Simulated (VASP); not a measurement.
# Quasiparticle energies of SnS2 (Berndtite-2T) in VASP

How does the gap of SnS2 (Berndtite-2T) change from the starting functional to GW? The cell is of the CdI2 type, one of the forms listed for this formula. The start is a cell from a database of measured crystal structures.

Method: PBE, spin-orbit coupling; plane waves and PAW (Sn_d_GW, S_GW), in the first sound run; inputs show where later runs differ, in VASP 6.6.1.

The database entry behind the starting cell differs from later determinations by our own check (c about 0.5 % short), so it need not match the best structure at ambient conditions.

**1. Starting point**

It takes space group P-3m1 (No. 164, trigonal). The conventional cell has a = 3.639 Å, b = 3.639 Å, c = 5.868 Å, α = 90.00°, β = 90.00°, γ = 120.00°. Nearest to Sn lie 6 S at 2.56 Å. Nearest to S lie 3 Sn at 2.56 Å. Farther neighbours and most contacts between anions are not listed.

Structure file:

```cif
data_structure
_symmetry_space_group_name_H-M 'P-3m1'
_symmetry_Int_Tables_number 164
_cell_length_a 3.6390
_cell_length_b 3.6390
_cell_length_c 5.8680
_cell_angle_alpha 90.000
_cell_angle_beta 90.000
_cell_angle_gamma 120.000
_cell_volume 67.30
loop_
_atom_site_label
_atom_site_type_symbol
_atom_site_symmetry_multiplicity
_atom_site_Wyckoff_symbol
_atom_site_fract_x
_atom_site_fract_y
_atom_site_fract_z
_atom_site_occupancy
Sn1 Sn 1 a 0.00000 0.00000 0.00000 1
S1 S 2 d 0.33333 0.66667 0.25000 1
```

**2. Ground state**

The orbitals come from a self-consistent PBE run with a tight EDIFF and a narrow smearing. KPOINTS_OPT adds the bands along a path, which shows whether the mesh holds the band edges.

Input file INCAR:

```
SYSTEM = SnS2
PREC = Accurate
ENCUT = 300
EDIFF = 1E-08
NELM = 100
ISMEAR = 0
SIGMA = 0.01
LREAL = .FALSE.
ALGO = Normal
GGA = PE
LNONCOLLINEAR = .TRUE.
MAGMOM = 0 0 0 0 0 0 0 0 0
NBANDS = 38
GGA_COMPAT = .FALSE.
LASPH = .TRUE.
LSORBIT = .TRUE.
LORBIT = 11
LWAVE = .TRUE.
LCHARG = .FALSE.
KPAR = 4
```

Input file POSCAR:

```
SnS2
1.0
    3.6390000000      0.0000000000      0.0000000000
   -1.8195000000      3.1514664444      0.0000000000
    0.0000000000      0.0000000000      5.8680000000
Sn S
1 2
Direct
    0.0000000000      0.0000000000      0.0000000000
    0.3333333333      0.6666666667      0.2500000000
    0.6666666667      0.3333333333      0.7500000000
```

Input file KPOINTS:

```
Automatic mesh
0
Gamma
3 3 4
0 0 0
```

Input file KPOINTS_OPT:

```
Line mode
12
Line-mode
Reciprocal
  0.00000000   0.00000000   0.00000000 GAMMA
  0.50000000   0.00000000   0.00000000 M

  0.50000000   0.00000000   0.00000000 M
  0.33333333   0.33333333   0.00000000 K

  0.33333333   0.33333333   0.00000000 K
  0.00000000   0.00000000   0.00000000 GAMMA

  0.00000000   0.00000000   0.00000000 GAMMA
  0.00000000   0.00000000   0.50000000 A

  0.00000000   0.00000000   0.50000000 A
  0.50000000   0.00000000   0.50000000 L

  0.50000000   0.00000000   0.50000000 L
  0.33333333   0.33333333   0.50000000 H

  0.33333333   0.33333333   0.50000000 H
  0.00000000   0.00000000   0.50000000 A

  0.50000000   0.00000000   0.50000000 L
  0.50000000   0.00000000   0.00000000 M

  0.33333333   0.33333333   0.00000000 K
  0.33333333   0.33333333   0.50000000 H
```

The projector-augmented-wave data sets are Sn_d_GW and S_GW (PBE family, release 64).

The run is started by

```console
$ mpirun -np 8 vasp_ncl
```

The log of the run:

```text
[banner, memory and clock lines left out]
running    8 mpi-ranks, on    1 nodes
 distrk:  each k-point on    2 cores,    4 groups
 distr:  one band on    1 cores,    2 groups

 POSCAR found type information on POSCAR SnS
 POSCAR found :  2 types and       3 ions
|                                                                             |
|           W    W    AA    RRRRR   N    N  II  N    N   GGGG   !!!           |
|           W    W   A  A   R    R  NN   N  II  NN   N  G    G  !!!           |
|           W    W  A    A  R    R  N N  N  II  N N  N  G       !!!           |
|           W WW W  AAAAAA  RRRRR   N  N N  II  N  N N  G  GGG   !            |
|           WW  WW  A    A  R   R   N   NN  II  N   NN  G    G                |
|           W    W  A    A  R    R  N    N  II  N    N   GGGG   !!!           |
|                                                                             |
|     For optimal performance we recommend to set                             |
|       NCORE = 2 up to number-of-cores-per-socket                            |
|     NCORE specifies how many cores store one orbital (NPAR=cpu/NCORE).      |
|     This setting can greatly improve the performance of VASP for DFT.       |
|     The default, NCORE=1 might be grossly inefficient on modern             |
|     multi-core architectures or massively parallel machines. Do your        |
|     Unfortunately you need to use the default for GW and RPA                |
|     calculations (for HF NCORE is supported but not extensively tested      |
|     yet).                                                                   |
|                                                                             |

 LDA part: xc-table for (Slater+PW92), standard interpolation
 POSCAR, INCAR and KPOINTS ok, starting setup
 FFT: planning ... GRIDC
 FFT: planning ... GRID_SOFT
 FFT: planning ... GRID
 WAVECAR not read
 entering main loop
       N       E                     dE             d eps       ncg     rms          rms(c)
DAV:   1     0.182687239103E+03    0.18269E+03   -0.76739E+03  1320   0.383E+03
DAV:   2     0.535521963400E+01   -0.17733E+03   -0.16913E+03  1520   0.906E+02
DAV:   3    -0.127736267039E+02   -0.18129E+02   -0.17951E+02  1384   0.137E+02
DAV:   4    -0.134085241761E+02   -0.63490E+00   -0.63276E+00  1404   0.247E+01
DAV:   5    -0.134283864353E+02   -0.19862E-01   -0.19845E-01  1144   0.546E+00    0.916E+00
DAV:   6    -0.128798759616E+02    0.54851E+00   -0.75032E-01  1376   0.322E+01    0.554E+00
DAV:   7    -0.128439652975E+02    0.35911E-01   -0.33134E-01  1332   0.714E+00    0.231E+00
DAV:   8    -0.128458563687E+02   -0.18911E-02   -0.35092E-02  1308   0.576E+00    0.195E-01
DAV:   9    -0.128449079955E+02    0.94837E-03   -0.59776E-03  1188   0.227E+00    0.139E-01
DAV:  10    -0.128449937982E+02   -0.85803E-04   -0.74200E-04  1328   0.244E-01    0.538E-02
DAV:  11    -0.128450460463E+02   -0.52248E-04   -0.83053E-05  1408   0.154E-01    0.290E-02
DAV:  12    -0.128450520405E+02   -0.59942E-05   -0.17127E-05  1112   0.846E-02    0.808E-03
DAV:  13    -0.128450557571E+02   -0.37166E-05   -0.35076E-06  1104   0.171E-02    0.283E-03
DAV:  14    -0.128450560458E+02   -0.28869E-06   -0.61668E-07  1276   0.120E-02    0.176E-03
DAV:  15    -0.128450559880E+02    0.57751E-07   -0.10518E-07  1102   0.730E-03    0.849E-04
DAV:  16    -0.128450559694E+02    0.18590E-07   -0.20816E-08   944   0.269E-03    0.171E-04
DAV:  17    -0.128450559494E+02    0.20064E-07   -0.56817E-09   692   0.107E-03    0.100E-04
DAV:  18    -0.128450559465E+02    0.28649E-08   -0.11955E-09   556   0.134E-03
   1 F= -.12845056E+02 E0= -.12845056E+02  d E =-.193698E-25  mag=    -0.0000     0.0000     0.0000
 Start KPOINTS_OPT (optional k-point list driver)
k-point batch [1-10\108]
       N       E                     dE             ncg
DAV:   1     0.201938438088E+03   -0.17513E+04     1288
DAV:   2    -0.160625958502E+04   -0.18082E+04     1520
DAV:   3    -0.181123098461E+04   -0.20497E+03     1376
DAV:   4    -0.181973682399E+04   -0.85058E+01     1376
DAV:   5    -0.182020819599E+04   -0.47137E+00     1288
DAV:   6    -0.182025790890E+04   -0.49713E-01     1368
DAV:   7    -0.182026086496E+04   -0.29561E-02     1256
DAV:   8    -0.182026115161E+04   -0.28665E-03     1360
DAV:   9    -0.182026117053E+04   -0.18922E-04     1232
DAV:  10    -0.182026117348E+04   -0.29465E-05     1344
DAV:  11    -0.182026117369E+04   -0.21018E-06     1080
DAV:  12    -0.182026117371E+04   -0.25630E-07      928
DAV:  13    -0.182026117372E+04   -0.18313E-08      688
[...]
k-point batch [101-108\108]
       N       E                     dE             ncg
DAV:   1     0.138652533667E+04   -0.58162E+04     1080
DAV:   2    -0.140773981309E+01   -0.13879E+04     1216
DAV:   3    -0.134962586171E+03   -0.13355E+03     1076
DAV:   4    -0.139854361585E+03   -0.48918E+01     1088
DAV:   5    -0.140107921216E+03   -0.25356E+00      984
DAV:   6    -0.140125972812E+03   -0.18052E-01     1056
DAV:   7    -0.140127420042E+03   -0.14472E-02      992
DAV:   8    -0.140127504063E+03   -0.84021E-04     1016
DAV:   9    -0.140127510755E+03   -0.66922E-05     1008
DAV:  10    -0.140127511236E+03   -0.48171E-06     1000
DAV:  11    -0.140127511277E+03   -0.40910E-07      888
DAV:  12    -0.140127511279E+03   -0.20274E-08      608
 writing wavefunctions
```

The job ended after 41 s (8 MPI ranks of Intel Xeon 6975P-C (Granite Rapids), shared host; peak memory 1.8 GiB).

Lines that name or quote the potential files are left out of all logs, and their timing lines are given in words.

From OUTCAR (step 2):

```text
ion  position               nearest neighbor table
   1  0.000  0.000  0.000-   2 2.56   3 2.56   3 2.56   2 2.56   3 2.56   2 2.56
   2  0.333  0.667  0.250-   1 2.56   1 2.56   1 2.56
   3  0.667  0.333  0.750-   1 2.56   1 2.56   1 2.56

  LATTYP: Found a hexagonal cell.
 ALAT       =     3.6390000000
 C/A-ratio  =     1.6125309151

 Subroutine GETGRP returns: Found 12 space group operations
 (whereof 12 operations were pure point group operations)

The static configuration has the point symmetry D_3d.

 Found     10 irreducible k-points:

   k-points           NKPTS =     10   k-points in BZ     NKDIM =     10   number of bands    NBANDS=     38

   dimension x,y,z NGX =    24 NGY =   24 NGZ =   36
   dimension x,y,z NGXF=    48 NGYF=   48 NGZF=   72

   ENCUT  =  300.0 eV  22.05 Ry    4.70 a.u.   5.14  5.14  8.29*2*pi/ulx,y,z

   NELECT =      26.0000    total number of electrons

 k-points in reciprocal lattice and weights: Automatic mesh
   0.00000000  0.00000000  0.00000000       0.028
   0.33333333  0.00000000  0.00000000       0.167
   0.33333333  0.33333333  0.00000000       0.056
   0.00000000  0.00000000  0.25000000       0.056
   0.33333333  0.00000000  0.25000000       0.167
   0.00000000  0.33333333  0.25000000       0.167
   0.33333333  0.33333333  0.25000000       0.111
   0.00000000  0.00000000  0.50000000       0.028
   0.33333333  0.00000000  0.50000000       0.167
   0.33333333  0.33333333  0.50000000       0.056

 average (electrostatic) potential at core
       1 -76.3549       2 -89.7914       3 -89.7914

 E-fermi :   4.0014

 k-point     1 :       0.0000    0.0000    0.0000
  band No.  band energies     occupation
    ...
     22       3.5270      1.00000
     23       3.5713      1.00000
     24       3.5713      1.00000
     25       3.9304      1.00000
     26       3.9304      1.00000
     27       5.8727      0.00000
     28       5.8727      0.00000
     29       7.5083      0.00000
     30       7.5083      0.00000
     31       9.1277      0.00000
    ...

 k-point     2 :       0.3333    0.0000    0.0000
  band No.  band energies     occupation
    ...
     22       1.6543      1.00000
     23       3.4375      1.00000
     24       3.4375      1.00000
     25       3.7085      1.00000
     26       3.7085      1.00000
     27       6.0342      0.00000
     28       6.0342      0.00000
     29       8.5750      0.00000
     30       8.5750      0.00000
     31      10.0810      0.00000
    ...

 k-point     3 :       0.3333    0.3333    0.0000
  band No.  band energies     occupation
    ...
     22       0.6688      1.00000
     23       2.4853      1.00000
     24       2.4853      1.00000
     25       2.4906      1.00000
     26       2.4906      1.00000
     27       5.9434      0.00000
     28       5.9434      0.00000
     29      10.7513      0.00000
     30      10.7513      0.00000
     31      10.9781      0.00000
    ...

  Total        2.5747456      2.5747457      0.8876383     -0.0000000      0.0000000      0.0000000
  in kB       61.2999425     61.2999425     21.1330290     -0.0000000      0.0000000      0.0000000
  external PRESSURE =      47.9109713 kB  Pullay stress =       0.0000000 kB

  energy-cutoff  :      300.00
  volume of cell :       67.30
      direct lattice vectors                 reciprocal lattice vectors
     3.639000000  0.000000000  0.000000000     0.274800769  0.158656298  0.000000000
    -1.819500000  3.151466444  0.000000000     0.000000000  0.317312596  0.000000000
     0.000000000  0.000000000  5.868000000     0.000000000  0.000000000  0.170415815

 POSITION                                       TOTAL-FORCE (eV/Angst)
 -----------------------------------------------------------------------------------
      0.00000      0.00000      0.00000        -0.000000      0.000000      0.000000
     -0.00000      2.10098      1.46700        -0.000000      0.000000      0.134453
      1.81950      1.05049      4.40100         0.000000     -0.000000     -0.134453
 -----------------------------------------------------------------------------------
    total drift:                               -0.000000      0.000000      0.000000

  FREE ENERGIE OF THE ION-ELECTRON SYSTEM (eV)
  ---------------------------------------------------
  free  energy   TOTEN  =       -12.8450559465 eV

  energy  without entropy=      -12.8450559465  energy(sigma->0) =      -12.84505595

 Spin-Orbit-Coupling matrix elements
 Ion:    1  E_soc:     -0.1360041
 Ion:    2  E_soc:     -0.0023761
 Ion:    3  E_soc:     -0.0023761

 total charge
# of ion       s       p       d       f       tot
--------------------------------------------------
    1        0.959   0.993  10.244   0.055  12.252
    2        1.357   2.339   0.030   0.000   3.726
    3        1.357   2.339   0.030   0.000   3.726
--------------------------------------------------
tot          3.674   5.671  10.304   0.055  19.704

 magnetization (x)
# of ion       s       p       d       f       tot
--------------------------------------------------
    1        0.000   0.000   0.000   0.000   0.000
    2        0.000  -0.000   0.000   0.000  -0.000
    3        0.000  -0.000  -0.000   0.000  -0.000
--------------------------------------------------
tot          0.000  -0.000  -0.000   0.000  -0.000

 magnetization (y)
# of ion       s       p       d       f       tot
--------------------------------------------------
    1        0.000   0.000   0.000  -0.000   0.000
    2       -0.000   0.000   0.000   0.000  -0.000
    3       -0.000   0.000   0.000   0.000  -0.000
--------------------------------------------------
tot         -0.000   0.000   0.000  -0.000  -0.000

 magnetization (z)
# of ion       s       p       d       f       tot
--------------------------------------------------
    1        0.000   0.000   0.000   0.000   0.000
    2        0.000   0.000   0.000   0.000   0.000
    3        0.000   0.000   0.000   0.000   0.000
--------------------------------------------------
tot          0.000   0.000   0.000   0.000   0.000

[... 3 further parts left out ...]
```

LASPH is switched on together with spin-orbit coupling, so the change from the scalar run holds both.

Numbers from this step:

```yaml
free_energy_toten: -12.85 eV
fermi_energy: 4.001 eV
pressure: 4.791 GPa
least_gap_on_mesh_and_path: 1.397 eV
least_direct_gap_on_mesh_and_path: 1.917 eV
```

The spin moment in the PAW sphere vanishes on all atoms.

On-site spin-orbit energy by atom:

| atom | on-site spin-orbit energy (eV) |
| --- | --- |
| Sn1 | -0.136 |
| S2 | -0.002 |
| S3 | -0.002 |

The highest empty bands on the path are converged less tightly, to about 0.1 eV. The electronic bands at the labelled points (eV, zero at the valence-band top; v1 is the highest filled band, c1 the lowest empty one):

| point | v4 | v3 | v2 | v1 | c1 | c2 | c3 | c4 |
| --- | --- | --- | --- | --- | --- | --- | --- | --- |
| Γ | -0.37 | -0.37 | -0.01 | -0.01 | 1.93 | 1.93 | 3.57 | 3.57 |
| 0.45 of the way | -0.18 | -0.18 | -0.13 | -0.13 | 2.71 | 2.71 | 4.58 | 4.58 |
| M | -1.07 | -1.07 | -0.31 | -0.31 | 1.69 | 1.69 | 4.41 | 4.41 |
| 0.45 of the way | -1.12 | -1.12 | -1.09 | -1.09 | 2.06 | 2.06 | 5.55 | 5.55 |
| K | -1.45 | -1.45 | -1.45 | -1.45 | 2.01 | 2.01 | 6.81 | 6.81 |
| 0.45 of the way | -1.34 | -1.34 | -0.24 | -0.24 | 2.67 | 2.67 | 5.70 | 5.70 |
| Γ | -0.37 | -0.37 | -0.01 | -0.01 | 1.93 | 1.93 | 3.57 | 3.57 |
| 0.55 of the way | -0.33 | -0.33 | -0.28 | -0.28 | 2.70 | 2.70 | 3.62 | 3.62 |
| A | -0.27 | -0.27 | -0.23 | -0.23 | 3.09 | 3.09 | 3.64 | 3.64 |
| 0.55 of the way | -1.29 | -1.29 | -0.46 | -0.46 | 2.19 | 2.19 | 5.06 | 5.06 |
| L | -0.77 | -0.77 | -0.67 | -0.67 | 1.47 | 1.47 | 4.63 | 4.63 |
| 0.55 of the way | -0.57 | -0.57 | -0.39 | -0.39 | 2.47 | 2.47 | 5.18 | 5.18 |
| H | -0.38 | -0.38 | -0.36 | -0.36 | 3.05 | 3.05 | 5.21 | 5.21 |
| 0.45 of the way | -0.82 | -0.82 | -0.79 | -0.79 | 2.74 | 2.74 | 5.30 | 5.30 |
| A | -0.27 | -0.27 | -0.23 | -0.23 | 3.09 | 3.09 | 3.64 | 3.64 |
| jump to L | -0.77 | -0.77 | -0.67 | -0.67 | 1.47 | 1.47 | 4.63 | 4.63 |
| 0.55 of the way | -0.78 | -0.78 | -0.46 | -0.46 | 1.46 | 1.46 | 4.49 | 4.49 |
| M | -1.07 | -1.07 | -0.31 | -0.31 | 1.69 | 1.69 | 4.41 | 4.41 |
| jump to K | -1.45 | -1.45 | -1.45 | -1.45 | 2.01 | 2.01 | 6.81 | 6.81 |
| 0.45 of the way | -0.98 | -0.98 | -0.97 | -0.97 | 2.42 | 2.42 | 6.06 | 6.06 |
| H | -0.38 | -0.38 | -0.36 | -0.36 | 3.05 | 3.05 | 5.21 | 5.21 |

Of the projections kept (Sn, S), the largest for each band there; the rest of the weight can lie on other orbitals:

| point | v4 | v3 | v2 | v1 | c1 | c2 | c3 | c4 |
| --- | --- | --- | --- | --- | --- | --- | --- | --- |
| Γ | S 0.89 | S 0.89 | S 0.90 | S 0.90 | S 0.51 | S 0.51 | Sn 0.60 | Sn 0.60 |
| M | S 0.86 | S 0.86 | S 0.90 | S 0.90 | Sn 0.52 | Sn 0.52 | Sn 0.56 | Sn 0.56 |
| K | S 0.90 | S 0.90 | S 0.90 | S 0.90 | S 0.51 | S 0.51 | S 0.60 | S 0.60 |
| Γ | S 0.89 | S 0.89 | S 0.90 | S 0.90 | S 0.51 | S 0.51 | Sn 0.60 | Sn 0.60 |
| A | S 0.89 | S 0.89 | S 0.88 | S 0.88 | S 0.53 | S 0.53 | Sn 0.63 | Sn 0.63 |
| L | S 0.88 | S 0.88 | S 0.90 | S 0.90 | Sn 0.51 | Sn 0.51 | S 0.62 | S 0.62 |

The cell has a gap of 1.40 eV on mesh and path and a pressure of +4.8 GPa, which holds the misfit of the given cell and coordinates with this functional, and any error of cutoff, mesh and data sets. Forces of up to 0.13 eV/Å remain in these settings.

[end of part 1 of 3]

[Lines on the potential files, build, host, timing and source positions are cut from VASP's logs without a mark.]

[Logs are printed without paths, hosts, clocks, repeated set-up lines and the standing remarks that a program may print on its own settings, such as how far it seeks lower states.]

[Hosts, paths, dates, database ids (printed as entryN), source tags and the programs' standing remarks are cut or masked in the printed files.]

[Pressures printed for these runs are not shown converged in the cutoff: they can be off by several GPa and have the wrong sign.]

[In band tables of VASP the shares of atoms and orbitals are scaled to a sum of 1 inside the atoms' spheres.]
